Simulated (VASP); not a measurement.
# CaSi2Au2 (I4/mmm) in VASP: further runs, part 2 of 2

VASP 6.6.1. The steps go on from the part before.

## 3. Single point, PBEsol (17.40 Å³/atom)

This run uses another cell than the first one, of 17.40 Å³/atom.

File INCAR:

```
PREC = Accurate ; ENCUT = 520
EDIFF = 1E-6 ; ISMEAR = 0
SIGMA = 0.1 ; LREAL = F
LASPH = T ; NELM = 100
ALGO = Fast ; ISIF = 2
LWAVE = F ; LCHARG = F
GGA = PS ; NBANDS = 28
```

File KPOINTS:

```
regular mesh
0
Gamma
  12 12 12
```

File POSCAR:

```
CaSi2Au2
1.0
   -2.0974151799      2.0974151799      4.9447433419
    2.0974151799     -2.0974151799      4.9447433419
    2.0974151799      2.0974151799     -4.9447433419
Ca Si Au
1 2 2
Direct
    0.0000000000      0.0000000000      0.0000000000
    0.3863099150      0.3863099150      0.0000000000
    0.6136900850      0.6136900850      0.0000000000
    0.7500000000      0.2500000000      0.5000000000
    0.2500000000      0.7500000000      0.5000000000
```

Potentials or basis: VASP PAW PBE potentials, release 64 (Ca_sv, Si, Au).

Started as:

```sh
> cat potpaw_PBE.64/Ca_sv/POTCAR potpaw_PBE.64/Si/POTCAR potpaw_PBE.64/Au/POTCAR > POTCAR
> mpirun -np 1 vasp_std > vasp.out
```

OUTCAR:

```text
PREC = Accurate
   ENCUT = 520
   EDIFF = 1E-6
   ISMEAR = 0
   LREAL = F
   LASPH = T
   NELM = 100
   ISIF = 2
   GGA = PS

 ion  position               nearest neighbor table
   1  0.000  0.000  0.000-   4 3.24   5 3.24   4 3.24   5 3.24   4 3.24   5 3.24   4 3.24   5 3.24

   2  0.386  0.386  0.000-   3 2.25   4 2.49   5 2.49   5 2.49   4 2.49
   3  0.614  0.614  0.000-   2 2.25   4 2.49   5 2.49   4 2.49   5 2.49
   4  0.750  0.250  0.500-   2 2.49   3 2.49   2 2.49   3 2.49   5 2.97   5 2.97   5 2.97   5 2.97
                             1 3.24   1 3.24   1 3.24   1 3.24
   5  0.250  0.750  0.500-   2 2.49   3 2.49   2 2.49   3 2.49   4 2.97   4 2.97   4 2.97   4 2.97
                             1 3.24   1 3.24   1 3.24   1 3.24

  LATTYP: Found a body centered tetragonal cell.
 ALAT       =     4.1948303598
 C/A-ratio  =     2.3575415060

  Lattice vectors:

 A1 = (  -2.0974151799,   2.0974151799,   4.9447433419)
 A2 = (   2.0974151799,  -2.0974151799,   4.9447433419)
 A3 = (   2.0974151799,   2.0974151799,  -4.9447433419)

Analysis of symmetry for initial positions (statically):
=====================================================================
 Subroutine PRICEL returns:
 Original cell was already a primitive cell.

 Routine SETGRP: Setting up the symmetry group for a
 body centered tetragonal supercell.

 Subroutine GETGRP returns: Found 16 space group operations
 (whereof 16 operations were pure point group operations)
 out of a pool of 16 trial point group operations.

The static configuration has the point symmetry D_4h.

Analysis of symmetry for dynamics (positions and initial velocities):
=====================================================================
 Subroutine PRICEL returns:
 Original cell was already a primitive cell.

 Routine SETGRP: Setting up the symmetry group for a
 body centered tetragonal supercell.

 Subroutine GETGRP returns: Found 16 space group operations
 (whereof 16 operations were pure point group operations)
 out of a pool of 16 trial point group operations.

The dynamic configuration has the point symmetry D_4h.

 Subroutine INISYM returns: Found 16 space group operations
 (whereof 16 operations are pure point group operations),
 and found     1 'primitive' translations

----------------------------------------------------------------------------------------

                                     Primitive cell

  volume of cell :      87.0107

  direct lattice vectors                    reciprocal lattice vectors
    -2.097415180  2.097415180  4.944743342     0.000000000  0.238388663  0.101117483
     2.097415180 -2.097415180  4.944743342     0.238388663  0.000000000  0.101117483
     2.097415180  2.097415180 -4.944743342     0.238388663  0.238388663  0.000000000

  length of vectors
     5.766176167  5.766176167  5.766176167     0.258947678  0.258947678  0.337132480

  position of ions in fractional coordinates (direct lattice)
     0.000000000  0.000000000  0.000000000
[... 35 lines left out ...]
 ===========================================

 Found    163 irreducible k-points:

 Following reciprocal coordinates:
            Coordinates               Weight
  0.000000  0.000000  0.000000      1.000000
  0.083333  0.000000 -0.000000      8.000000
  0.166667  0.000000  0.000000      8.000000
  0.250000  0.000000 -0.000000      8.000000
  0.333333  0.000000  0.000000      8.000000
  0.416667  0.000000 -0.000000      8.000000
[... 16 lines left out ...]
  0.500000  0.166667  0.000000     16.000000
 -0.416667  0.166667  0.000000     16.000000
 [... further k-points ...]
   k-points           NKPTS =    163   k-points in BZ     NKDIM =    163   number of bands    NBANDS=     28
   number of dos      NEDOS =    301   number of ions     NIONS =      5
   total plane-waves  NPLWV = 110592
   dimension x,y,z NGX =    48 NGY =   48 NGZ =   48
   dimension x,y,z NGXF=    96 NGYF=   96 NGZF=   96
   ions per type =               1   2   2
   NGX,Y,Z   is equivalent  to a cutoff of  13.84, 13.84, 13.84 a.u.
   NGXF,Y,Z  is equivalent  to a cutoff of  27.68, 27.68, 27.68 a.u.
 SYSTEM =  unknown system
   PREC   = accura    normal or accurate (medium, high low for compatibility)
   ISTART =      0    job   : 0-new  1-cont  2-samecut
   ICHARG =      2    charge: 1-file 2-atom 10-const
   ISPIN  =      1    spin polarized calculation?
   LNONCOLLINEAR =      F non collinear calculations
   LSORBIT =      F    spin-orbit coupling
   LASPH  =      T    aspherical Exc in radial PAW
   ENCUT  =  520.0 eV  38.22 Ry    6.18 a.u.  10.72 10.72 10.72*2*pi/ulx,y,z
   NELM   =    100;   NELMIN=  2; NELMDL= -5     # of ELM steps
   EDIFF  = 0.1E-05   stopping-criterion for ELM
   LREAL  =      F    real-space projection
   EDIFFG = 0.1E-04   stopping-criterion for IOM
   NSW    =      0    number of steps for IOM
   IBRION =     -1    ionic relax: 0-MD 1-quasi-New 2-CG
   NFREE  =      0    steps in history (QN), initial steepest desc. (CG)
   ISIF   =      2    stress and relaxation
   ISYM   =      2    0-nonsym 1-usesym 2-fastsym
   POTIM  = 0.5000    time-step for ionic-motion
   TEBEG  =    0.0;   TEEND  =   0.0 temperature during run
   PSTRESS=    0.0 pullay stress
   NELECT =      40.0000    total number of electrons
   NUPDOWN=      -1.0000    fix difference up-down
   EMIN   =  10.00;   EMAX   =-10.00  energy-range for DOS
   EFERMI =   0.00;   METHOD = LEGACY
   ISMEAR =     0;   SIGMA  =   0.10  broadening in eV -4-tet -1-fermi 0-gaus
   EFERMI_NEDOS =   21; number of points for ismear=-14 and -15
   IALGO  =     68    algorithm
   IMIX   =      4    mixing-type and parameters
     AMIX     =   0.40;   BMIX     =  1.00
     AMIX_MAG =   1.60;   BMIX_MAG =  1.00
  volume/ion in A,a.u.               =      17.40       117.44
  Fermi-wavevector in a.u.,A,eV,Ry     =   1.263487  2.387643 21.720319  1.596398
  Thomas-Fermi vector in A             =   2.396841
   LORBIT       =      0    0 simple, 1 ext, 2 COOP (PROOUT), +10 PAW based schemes
   GGA     = PS    functional components
   LHFCALC =     F    Hartree Fock is set to
   AEXX    =    0.0000 exact exchange contribution
   IVDW    =     0    specifies the selected vdW correction
   LEPSILON=     F    determine dielectric tensor
   LRPA    =     F    only Hartree local field effects (RPA)
 non-spin polarized calculation
 RMM-DIIS sequential band-by-band and
 Gauss-broadening in eV      SIGMA  =   0.10
  energy-cutoff  :      520.00
  volume of cell :       87.01
 maximum number of plane-waves:      2364
 NGX is ok and might be reduce to    48
   NGX = 21   NGY = 21   NGZ = 21

 number of electron      40.0000000 magnetization

 Free energy of the ion-electron system (eV)
  ---------------------------------------------------
  ext. energy  EPLUGINS =         0.00000000
  ---------------------------------------------------
  free energy    TOTEN  =       -24.09113846 eV

  energy without entropy =      -24.08509030  energy(sigma->0) =      -24.08811438

 E-fermi :   8.4250     XC(G=0): -11.4178

 val. band max:        8.4070155235   @ k =   0.0833   0.0833   0.0833
 cond. band min:       8.4289518917   @ k =   0.2500   0.1667   0.0833
 fundamental gap:      0.0219363683
 Fermi energy:         8.4250336183

 k-point     1 :       0.0000    0.0000    0.0000
  band No.  band energies     occupation
      1     -32.0207      2.00000
      2     -13.1919      2.00000
      3     -13.1524      2.00000
      4     -13.1524      2.00000
      5      -3.4960      2.00000
      6      -0.6658      2.00000
[... 733 lines left out ...]
     27      13.4716      0.00000
     28      14.1836      0.00000

 [... further k-points ...]

------------------------ aborting loop because EDIFF is reached ----------------------------------------

  FORCE on cell =-STRESS in cart. coord.  units (eV):
  Direction    XX          YY          ZZ          XY          YZ          ZX
  --------------------------------------------------------------------------------------
  -------------------------------------------------------------------------------------
  Total        4.0880496      4.0880496      4.1413889      0.0000000      0.0000000     -0.0000000
  in kB       75.2755924     75.2755924     76.2577598      0.0000000      0.0000000     -0.0000000
  external PRESSURE =      75.6029815 kB  Pullay stress =       0.0000000 kB

 VOLUME and BASIS-vectors are now :
 -----------------------------------------------------------------------------
  energy-cutoff  :      520.00
  volume of cell :       87.01
      direct lattice vectors                 reciprocal lattice vectors
    -2.097415180  2.097415180  4.944743342     0.000000000  0.238388663  0.101117483
     2.097415180 -2.097415180  4.944743342     0.238388663  0.000000000  0.101117483
     2.097415180  2.097415180 -4.944743342     0.238388663  0.238388663  0.000000000

 POSITION                                       TOTAL-FORCE (eV/Angst)
 -----------------------------------------------------------------------------------
      0.00000      0.00000      0.00000         0.000000      0.000000     -0.000000
      0.00000      0.00000      3.82041         0.000000      0.000000     -0.028332
      0.00000      0.00000      6.06908        -0.000000     -0.000000      0.028332
      0.00000      2.09742      2.47237         0.000000      0.000000      0.000000
      2.09742      0.00000      2.47237         0.000000      0.000000      0.000000
 -----------------------------------------------------------------------------------
    total drift:                                0.000000     -0.000000      0.000000

  FREE ENERGIE OF THE ION-ELECTRON SYSTEM (eV)
  ---------------------------------------------------
  free  energy   TOTEN  =       -24.0911384607 eV

  energy  without entropy=      -24.0850903035  energy(sigma->0) =      -24.08811438
```

stdout:

```text
POSCAR found type information on POSCAR CaSiAu
 POSCAR found :  3 types and       5 ions
 scaLAPACK will be used
 -----------------------------------------------------------------------------
|                                                                             |
|                                                                             |
|     You enforced a specific xc type in the INCAR file but a different       |
[... 22 lines left out ...]
WARNING in EDDRMM: call to ZHEGV failed, returncode =   6  3      5
WARNING in EDDRMM: call to ZHEGV failed, returncode =   8  4      6
WARNING in EDDRMM: call to ZHEGV failed, returncode =   6  3     17
WARNING in EDDRMM: call to ZHEGV failed, returncode =   6  3     13
WARNING in EDDRMM: call to ZHEGV failed, returncode =   6  3     11
WARNING in EDDRMM: call to ZHEGV failed, returncode =   6  3     11
WARNING in EDDRMM: call to ZHEGV failed, returncode =   8  4     28
```

Wall time 36 min (1 thread of Intel Xeon 8259CL, shared host); peak memory 0.61 GiB.

Results:

```yaml
Free_energy: -24.0911 eV
Pressure: 7.6 GPa
Largest_force: 0.028 eV/Å
Band_gap_on_the_k_mesh: zero (bands 20 and 21 overlap by 3.71 eV)
```

Forces on the atoms (eV/Å):
```
Ca   0.000  0.000  0.000
Si   0.000  0.000 -0.028
Si   0.000  0.000  0.028
Au   0.000  0.000  0.000
Au   0.000  0.000  0.000
```

Caveat: the cell stands under pressure; the PAW data sets were made with another functional, which shifts forces and pressure a little; spin-orbit coupling is left out, which moves the levels of the heavy elements.

## 4. Single point, PBEsol (17.96 Å³/atom)

This run uses another cell than the first one, of 17.96 Å³/atom.

File INCAR:

```
SYSTEM = CaSi2Au2
PREC = Accurate
ENCUT = 520
EDIFF = 1E-7
ISMEAR = 0
SIGMA = 0.1
LREAL = .FALSE.
LASPH = .TRUE.
NELM = 80
ALGO = Fast
ISIF = 2
LWAVE = .FALSE.
LCHARG = .FALSE.
GGA = PS
NBANDS = 28
```

File KPOINTS:

```
Automatic mesh
0
G
  12 12 12
  0 0 0
```

File POSCAR:

```
CaSi2Au2
1.0
   -2.1240390125      2.1240390125      4.9754397360
    2.1240390125     -2.1240390125      4.9754397360
    2.1240390125      2.1240390125     -4.9754397360
Ca Si Au
1 2 2
Direct
    0.0000000000      0.0000000000      0.0000000000
    0.3855215727      0.3855215727      0.0000000000
    0.6144784273      0.6144784273      0.0000000000
    0.7500000000      0.2500000000      0.5000000000
    0.2500000000      0.7500000000      0.5000000000
```

Started as:

```sh
> cat potpaw_PBE.64/Ca_sv/POTCAR potpaw_PBE.64/Si/POTCAR potpaw_PBE.64/Au/POTCAR > POTCAR
> mpirun -np 1 vasp_std > vasp.out
```

Run time: 42 min. Hardware: 1 thread of Intel Xeon 8259CL, shared host; peak memory 0.62 GiB.

Results (log left out):

```
Free energy            : -24.1867 eV
Pressure               : 3.4 GPa
Largest force          : 0.027 eV/Å
Band gap on the k mesh : zero (bands 20 and 21 overlap by 3.51 eV)
```

Forces on the atoms (eV/Å):
```
Ca   0.000  0.000  0.000
Si   0.000  0.000 -0.027
Si   0.000  0.000  0.027
Au   0.000  0.000  0.000
Au   0.000  0.000  0.000
```

Stress tensor (GPa, compression positive):
```
3.39 0.00 0.00
0.00 3.39 0.00
0.00 0.00 3.47
```

Levels at points of the mesh, in eV from the Fermi level:
| k point | band 18 | band 19 | band 20 | band 21 | band 22 | band 23 |
| --- | --- | --- | --- | --- | --- | --- |
| (0.00, 0.00, 0.00) | -1.60 | -1.60 | 0.32 | 0.77 | 0.77 | 1.30 |
| (0.50, 0.00, 0.00) | -2.55 | -0.64 | 0.70 | 1.68 | 2.04 | 2.62 |
| (0.50, 0.50, 0.00) | -2.94 | -2.51 | -2.27 | -1.18 | 2.70 | 2.93 |
| (0.50, 0.50, 0.50) | -2.10 | -0.31 | 0.04 | 2.56 | 3.05 | 3.14 |

Caveat: the cell stands under pressure; the PAW data sets were made with another functional, which shifts forces and pressure a little; spin-orbit coupling is left out, which moves the levels of the heavy elements.

## 5. Single point, PBEsol

This run uses another cell than the first one, of 18.51 Å³/atom.

File INCAR:

```
SYSTEM = CaSi2Au2
PREC = Accurate
ENCUT = 520
EDIFF = 1E-6
ISMEAR = 0
SIGMA = 0.1
LREAL = .False.
LASPH = .True.
NELM = 100
ALGO = Fast
ISIF = 2
LWAVE = .False.
LCHARG = .False.
GGA = PS
NBANDS = 28
```

File KPOINTS:

```
Automatic mesh
0
Gamma
  12 12 12
  0 0 0
```

File POSCAR:

```
CaSi2Au2
1.0
   -2.1506661266      2.1506661266      5.0030947137
    2.1506661266     -2.1506661266      5.0030947137
    2.1506661266      2.1506661266     -5.0030947137
Ca Si Au
1 2 2
Direct
    0.0000000000      0.0000000000      0.0000000000
    0.3846425634      0.3846425634      0.0000000000
    0.6153574366      0.6153574366      0.0000000000
    0.7500000000      0.2500000000      0.5000000000
    0.2500000000      0.7500000000      0.5000000000
```

Started as:

```sh
> cat potpaw_PBE.64/Ca_sv/POTCAR potpaw_PBE.64/Si/POTCAR potpaw_PBE.64/Au/POTCAR > POTCAR
> mpirun -np 1 vasp_std > vasp.out
```

Run time: 31 min. Hardware: 1 thread of Intel Xeon 8259CL, shared host; peak memory 0.63 GiB.

The run converged. Its results:

```yaml
Free_energy: -24.2166 eV
Pressure: 0.0 GPa
Largest_force: 0.022 eV/Å
Band_gap_on_the_k_mesh: zero (bands 20 and 21 overlap by 3.30 eV)
```

Forces in eV/Å, atoms in the order of the input:
```
Ca   0.000  0.000  0.000
Si   0.000  0.000 -0.022
Si   0.000  0.000  0.022
Au   0.000  0.000  0.000
Au   0.000  0.000  0.000
```

Levels at points of the mesh, in eV from the Fermi level:
| k point | band 16 | band 17 | band 18 | band 19 | band 20 | band 21 | band 22 | band 23 | band 24 | band 25 |
| --- | --- | --- | --- | --- | --- | --- | --- | --- | --- | --- |
| (0.00, 0.00, 0.00) | -3.78 | -3.19 | -1.55 | -1.55 | 0.40 | 0.77 | 0.77 | 1.14 | 2.96 | 3.40 |
| (0.50, 0.00, 0.00) | -5.16 | -4.30 | -2.48 | -0.60 | 0.72 | 1.67 | 1.94 | 2.50 | 2.60 | 3.07 |
| (0.50, 0.50, 0.00) | -4.50 | -3.58 | -2.84 | -2.54 | -2.30 | -1.08 | 2.71 | 2.83 | 3.49 | 4.34 |
| (0.50, 0.50, 0.50) | -3.19 | -2.07 | -2.07 | -0.20 | -0.03 | 2.39 | 2.86 | 3.13 | 3.48 | 3.49 |

Caveat: the PAW data sets were made with another functional, which shifts forces and pressure a little; spin-orbit coupling is left out, which moves the levels of the heavy elements.

## 6. Overview

```tsv
task	cell	k mesh	cutoff (eV)	gap on the mesh (eV)	pressure (GPa)	largest force (eV/Å)
relaxation of cell and atoms	relaxed from a = 5.868 Å, angles 136.8, 136.8, 62.7°, 5 atoms, atomic positions A	6 × 6 × 6	600	none	0.0	0.02
single point	a = 5.766 Å, angles 137.3, 137.3, 61.9°, 5 atoms, atomic positions B	12 × 12 × 12	520	none	7.6	0.03
single point	a = 5.812 Å, angles 137.1, 137.1, 62.2°, 5 atoms, atomic positions C	12 × 12 × 12	520	none	3.4	0.03
single point	a = 5.855 Å, angles 136.9, 136.9, 62.6°, 5 atoms, atomic positions D	12 × 12 × 12	520	none	0.0	0.02
```

Alike in all rows: level PBEsol; potentials or basis VASP PAW PBE potentials, release 64 (Ca_sv, Si, Au); no spin polarisation; smearing gaussian 0.1 eV.

Caveats: the PAW data sets were made with another functional, which shifts forces and pressure a little; spin-orbit coupling is left out, which moves the levels of the heavy elements; the cell stands under pressure (at least some runs).

Total energies depend on the potentials used, so only differences within one code and one set of settings carry meaning.

The gap in the log of VASP goes by the Fermi energy; the results here count the filled bands.